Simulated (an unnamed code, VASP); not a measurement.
# WSeS: VASP beside the unnamed code, part 2 of 2

One calculation is typed for both programs; each brings its own data sets. How far apart do they land? Of the first pair: The structure shown is the start of the unnamed-code relaxation below; VASP solves that cell, so the two are compared at the walk's first step.

VASP 6.6.1 and the unnamed code.

So far: Starting point; the unnamed code: relaxation, RPBE; VASP: single point, RPBE, start cell, pair 1.

### 3. VASP: single point, RPBE, start cell, pair 1 (continued)

Level of this step: RPBE, no spin polarisation; plane waves and PAW (W, Se, S) (VASP).

Numbers of over 12 decimals in the logs are rounded to 6 here.

Parts of OUTCAR (step 3):

```text
ion  position               nearest neighbor table
   1  0.333  0.333  0.315-   3 2.48   3 2.48   3 2.48   2 2.50   2 2.50   2 2.50
   2  0.000  0.000  0.369-   1 2.50   1 2.50   1 2.50
   3  0.000  0.000  0.262-   1 2.48   1 2.48   1 2.48

  LATTYP: Found a hexagonal cell.
 ALAT       =     3.2726046924
 C/A-ratio  =     9.2549879522

 Subroutine GETGRP returns: Found  6 space group operations
 (whereof  6 operations were pure point group operations)

The static configuration has the point symmetry C_3v.

 Found     10 irreducible k-points:

   k-points           NKPTS =     10   k-points in BZ     NKDIM =     10   number of bands    NBANDS=     15

   dimension x,y,z NGX =    24 NGY =   24 NGZ =  240
   dimension x,y,z NGXF=    48 NGYF=   48 NGZF=  480

   ENCUT  =  520.0 eV  38.22 Ry    6.18 a.u.   6.08  6.08 56.32*2*pi/ulx,y,z

   NELECT =      18.0000    total number of electrons

 k-points in reciprocal lattice and weights: Automatic mesh
   0.00000000  0.00000000  0.00000000       0.016
   0.12500000  0.00000000  0.00000000       0.094
   0.25000000  0.00000000  0.00000000       0.094
   0.37500000 -0.00000000  0.00000000       0.094
   0.50000000  0.00000000  0.00000000       0.047
   0.25000000  0.12500000  0.00000000       0.094
   0.37500000  0.12500000  0.00000000       0.188
   0.50000000  0.12500000  0.00000000       0.188
   0.50000000  0.25000000  0.00000000       0.094
  -0.37500000  0.25000000  0.00000000       0.094

 dipolmoment           0.000000      0.000000     -0.032529 electrons x Angstroem

 average (electrostatic) potential at core
       1 -49.0895       2 -61.5461       3 -94.6745

 E-fermi :  -2.2999

 k-point     1 :       0.0000    0.0000    0.0000
  band No.  band energies     occupation
    ...
      5      -5.7428      2.00000
      6      -5.2001      2.00000
      7      -4.5703      2.00000
      8      -4.5703      2.00000
      9      -3.2943      2.00000
     10      -0.5255      0.00000
     11      -0.5255      0.00000
     12       0.1029      0.00000
     13       0.1029      0.00000
     14       1.1892      0.00000
    ...

 k-point     2 :       0.1250    0.0000    0.0000
  band No.  band energies     occupation
    ...
      5      -5.7867      2.00000
      6      -5.5301      2.00000
      7      -4.9155      2.00000
      8      -4.4396      2.00000
      9      -3.4319      2.00000
     10      -0.7970      0.00000
     11      -0.4977      0.00000
     12      -0.4610      0.00000
     13       0.2249      0.00000
     14       1.6304      0.00000
    ...

 k-point     3 :       0.2500    0.0000    0.0000
  band No.  band energies     occupation
    ...
      5      -6.7766      2.00000
      6      -5.6129      2.00000
      7      -4.9538      2.00000
      8      -4.7713      2.00000
      9      -4.0070      2.00000
     10      -1.0208      0.00000
     11      -0.7678      0.00000
     12      -0.2357      0.00000
     13       0.7956      0.00000
     14       2.4413      0.00000
    ...

  Total        0.1559675      0.1559675      0.2918416     -0.0000000      0.0000000      0.0000000
  in kB        0.8895235      0.8895235      1.6644495     -0.0000002      0.0000000      0.0000000
  external PRESSURE =       1.1478322 kB  Pullay stress =       0.0000000 kB

  energy-cutoff  :      520.00
  volume of cell :      280.92
      direct lattice vectors                 reciprocal lattice vectors
     3.272605000  0.000000000  0.000000000     0.305566972 -0.176419124  0.000000000
     1.636302000  2.834159000  0.000000000     0.000000000  0.352838355  0.000000000
     0.000000000  0.000000000 30.287917000     0.000000000  0.000000000  0.033016467

 POSITION                                       TOTAL-FORCE (eV/Angst)
 -----------------------------------------------------------------------------------
      1.63630      0.94472      9.54570         0.000000      0.000000     -2.028678
      0.00000      0.00000     11.18716        -0.000000     -0.000000      1.098198
      0.00000      0.00000      7.94320        -0.000000      0.000000      0.930480
 -----------------------------------------------------------------------------------
    total drift:                                0.000001     -0.000003      0.000096

  FREE ENERGIE OF THE ION-ELECTRON SYSTEM (eV)
  ---------------------------------------------------
  free  energy   TOTEN  =       -21.4051993908 eV

  energy  without entropy=      -21.4051993898  energy(sigma->0) =      -21.40519939

 vacuum level on the upper side and lower side of the slab         1.866         2.501

 total charge
# of ion       s       p       d       tot
------------------------------------------
    1        0.543   0.641   4.125   5.308
    2        1.473   2.383   0.075   3.930
    3        1.362   2.328   0.000   3.691
--------------------------------------------------
tot          3.377   5.352   4.200  12.929

[... 3 further parts left out ...]
```

This run has no spin polarisation, so a moment on W, if there is one, isn't seen. The data set W keeps the semicore shell frozen, which is cheaper and a little less accurate.

### 4. Comparison

Known differences besides the potentials themselves: the unnamed code cuts the interaction across the vacuum, VASP repeats the sheet with a dipole correction (LDIPOL); the data sets hold 36 valence electrons in the unnamed code (on its default PAW (the set named soft_2) files) and 18 in VASP; the cutoff is 420 eV in the unnamed code and 520 eV in VASP; the unnamed code makes its cores anew for this functional, VASP keeps those of its PBE data sets. Total energies have different zeros and are not compared.

Forces (eV/Å; atoms numbered as in POSCAR):

| atom | unnamed code x, y, z | VASP x, y, z |
| --- | --- | --- |
| W1 | 0.000, 0.000, -2.003 | 0.000, 0.000, -2.029 |
| Se2 | 0.000, 0.000, 1.157 | 0.000, 0.000, 1.098 |
| S3 | 0.000, 0.000, 0.846 | 0.000, 0.000, 0.930 |

The forces differ by 35 meV/Å r.m.s., which is 4.3 % of the r.m.s. force of 0.829 eV/Å (both taken over all components). Where the cell holds vacuum, a pressure given here is an average over it and none of the material.

### 5. The unnamed code: relaxation, RPBE

This run makes the geometry at which the two programs are then compared.

The structure compared here is the end of the unnamed-code relaxation.

This is the run of step 2 again, met here at its other cell.

### 6. VASP: single point, RPBE, relaxed cell, pair 2

The same cell, functional, mesh and smearing now go to VASP, with its own data sets.

INCAR reads:

```
SYSTEM = WSeS
PREC = Accurate
ENCUT = 520
EDIFF = 1E-06
NELM = 120
ISMEAR = -1
SIGMA = 0.05
LREAL = .FALSE.
ALGO = Normal
GGA = RP
NBANDS = 15
LASPH = .TRUE.
LORBIT = 11
LWAVE = .FALSE.
LCHARG = .FALSE.
ISIF = 2
LDIPOL = .TRUE.
IDIPOL = 3
DIPOL = 0.5 0.5 0.316
LVHAR = .TRUE.
GGA_COMPAT = .FALSE.
EFERMI = MIDGAP
NELMDL = -8
```

POSCAR reads:

```
WSeS
1.0
    3.2775881245      0.0000000000      0.0000000000
    1.6387940622      2.8384745789      0.0000000000
    0.0000000000      0.0000000000     30.2879174815
W Se S
1 1 1
Direct
    0.3333333333      0.3333333333      0.3136610480
    0.0000000000      0.0000000000      0.3702414143
    0.0000000000      0.0000000000      0.2628795367
```

KPOINTS reads:

```
Automatic mesh
0
Gamma
8 8 1
0 0 0
```

The projector-augmented-wave data sets are W, Se and S (PBE family, release 64).

On the command line:

```console
$ mpirun -np 1 vasp_std
```

The program printed:

```text
[banner, memory and clock lines left out]
running    1 mpi-ranks, on    1 nodes
[...]
[... a notice as in an earlier step ...]

 LDA part: xc-table for (Slater+PW92), standard interpolation
 POSCAR, INCAR and KPOINTS ok, starting setup
[...]
entering main loop
       N       E                     dE             d eps       ncg     rms          rms(c)
DAV:   1     0.135070732026E+03    0.13507E+03   -0.54851E+03   300   0.830E+02
DAV:   2    -0.512496385410E+01   -0.14020E+03   -0.13046E+03   525   0.151E+02
DAV:   3    -0.224007752920E+02   -0.17276E+02   -0.17134E+02   433   0.683E+01
DAV:   4    -0.227684256965E+02   -0.36765E+00   -0.36538E+00   392   0.123E+01
[...]
DAV:  24    -0.214745891817E+02   -0.32482E-05   -0.78320E-08   311   0.982E-04    0.339E-04
DAV:  25    -0.214745922846E+02   -0.31029E-05   -0.10402E-07   304   0.979E-04    0.323E-04
DAV:  26    -0.214745928760E+02   -0.59144E-06   -0.82911E-09   325   0.472E-04
   1 F= -.21474593E+02 E0= -.21474593E+02  d E =-.203462E-08
```

Hardware: 1 MPI rank of Intel Xeon Platinum 8559C (Emerald Rapids), shared host.

OUTCAR, selected parts (step 6):

```text
  Total       -0.2595234     -0.2595234     -0.2428501      0.0000000     -0.0000000      0.0000000
  in kB       -1.4756330     -1.4756330     -1.3808296      0.0000000     -0.0000000      0.0000000
  external PRESSURE =      -1.4440319 kB  Pullay stress =       0.0000000 kB

 POSITION                                       TOTAL-FORCE (eV/Angst)
 -----------------------------------------------------------------------------------
      1.63879      0.94616      9.50014         0.000000      0.000000     -0.028415
      0.00000      0.00000     11.21384         0.000000      0.000000     -0.055298
      0.00000      0.00000      7.96207        -0.000000     -0.000000      0.083713
 -----------------------------------------------------------------------------------
    total drift:                               -0.000000     -0.000000      0.000004

  FREE ENERGIE OF THE ION-ELECTRON SYSTEM (eV)
  ---------------------------------------------------
  free  energy   TOTEN  =       -21.4745928760 eV

  energy  without entropy=      -21.4745928740  energy(sigma->0) =      -21.47459288

[... 1 part as in an earlier step ...]

[... 2 further parts left out ...]
[key lines of the parts left out:]
E-fermi :  -2.2908
```

### 7. Comparison

What differs besides the data sets and the points named for the pairs above, as far as they apply: the data sets hold 36 valence electrons in the unnamed code (on its default PAW (the set named soft_2) files) and 18 in VASP. Total energies have different zeros and are not compared.

Compared:

| quantity | unnamed code | VASP | difference |
| --- | --- | --- | --- |
| gap on the k mesh (eV) | 1.868 | 1.864 | +0.003 |

Forces (eV/Å; atoms numbered as in POSCAR):

| atom | unnamed code x, y, z | VASP x, y, z |
| --- | --- | --- |
| W1 | 0.000, 0.000, -0.003 | 0.000, 0.000, -0.028 |
| Se2 | 0.000, 0.000, 0.006 | 0.000, 0.000, -0.055 |
| S3 | 0.000, 0.000, -0.004 | 0.000, 0.000, 0.084 |

The forces differ by 37 meV/Å r.m.s., where the r.m.s. force is 0.003 eV/Å in the unnamed code and 0.035 eV/Å in VASP: the atoms lie near their places of rest in the unnamed code, so a percentage would say little (all taken over all components). A gap on the mesh is an upper bound, since the band edges may lie between its points; neither run holds spin-orbit coupling, which can move the band edges of a compound of W. Where the cell holds vacuum, a pressure given here is an average over it and none of the material.

### 8. Outcome

```
r.m.s. force difference (single point, RPBE, start cell, pair 1)   : 4.3 % of the r.m.s. force
r.m.s. force difference (single point, RPBE, relaxed cell, pair 2) : 37 meV/Å
```

**Reading.** The r.m.s. force difference is 37 meV/Å (single point, RPBE, relaxed cell, pair 2), beyond the 12 meV/Å picked in this series as the mark of a large difference. The data sets hold unlike numbers of valence electrons (36 in the unnamed code and 18 in VASP), so part of the differences may come from the potentials. What causes the difference of the single point, RPBE, start cell, pair 1 pair stays open here. What causes the difference of the single point, RPBE, relaxed cell, pair 2 pair stays open here. Such differences can come from data sets, numerical settings and the points named under the comparisons, not from the functional's error against experiment.

[Lines on the potential files, build, host, timing and source positions are cut from VASP's logs without a mark.]

[Logs are printed without paths, hosts, clocks, repeated set-up lines and the standing remarks that a program may print on its own settings, such as how far it seeks lower states.]

[Hosts, paths, dates, database ids (printed as entryN), source tags and the programs' standing remarks are cut or masked in the printed files.]

[VASP runs that did not converge can be left out without a line of their own.]
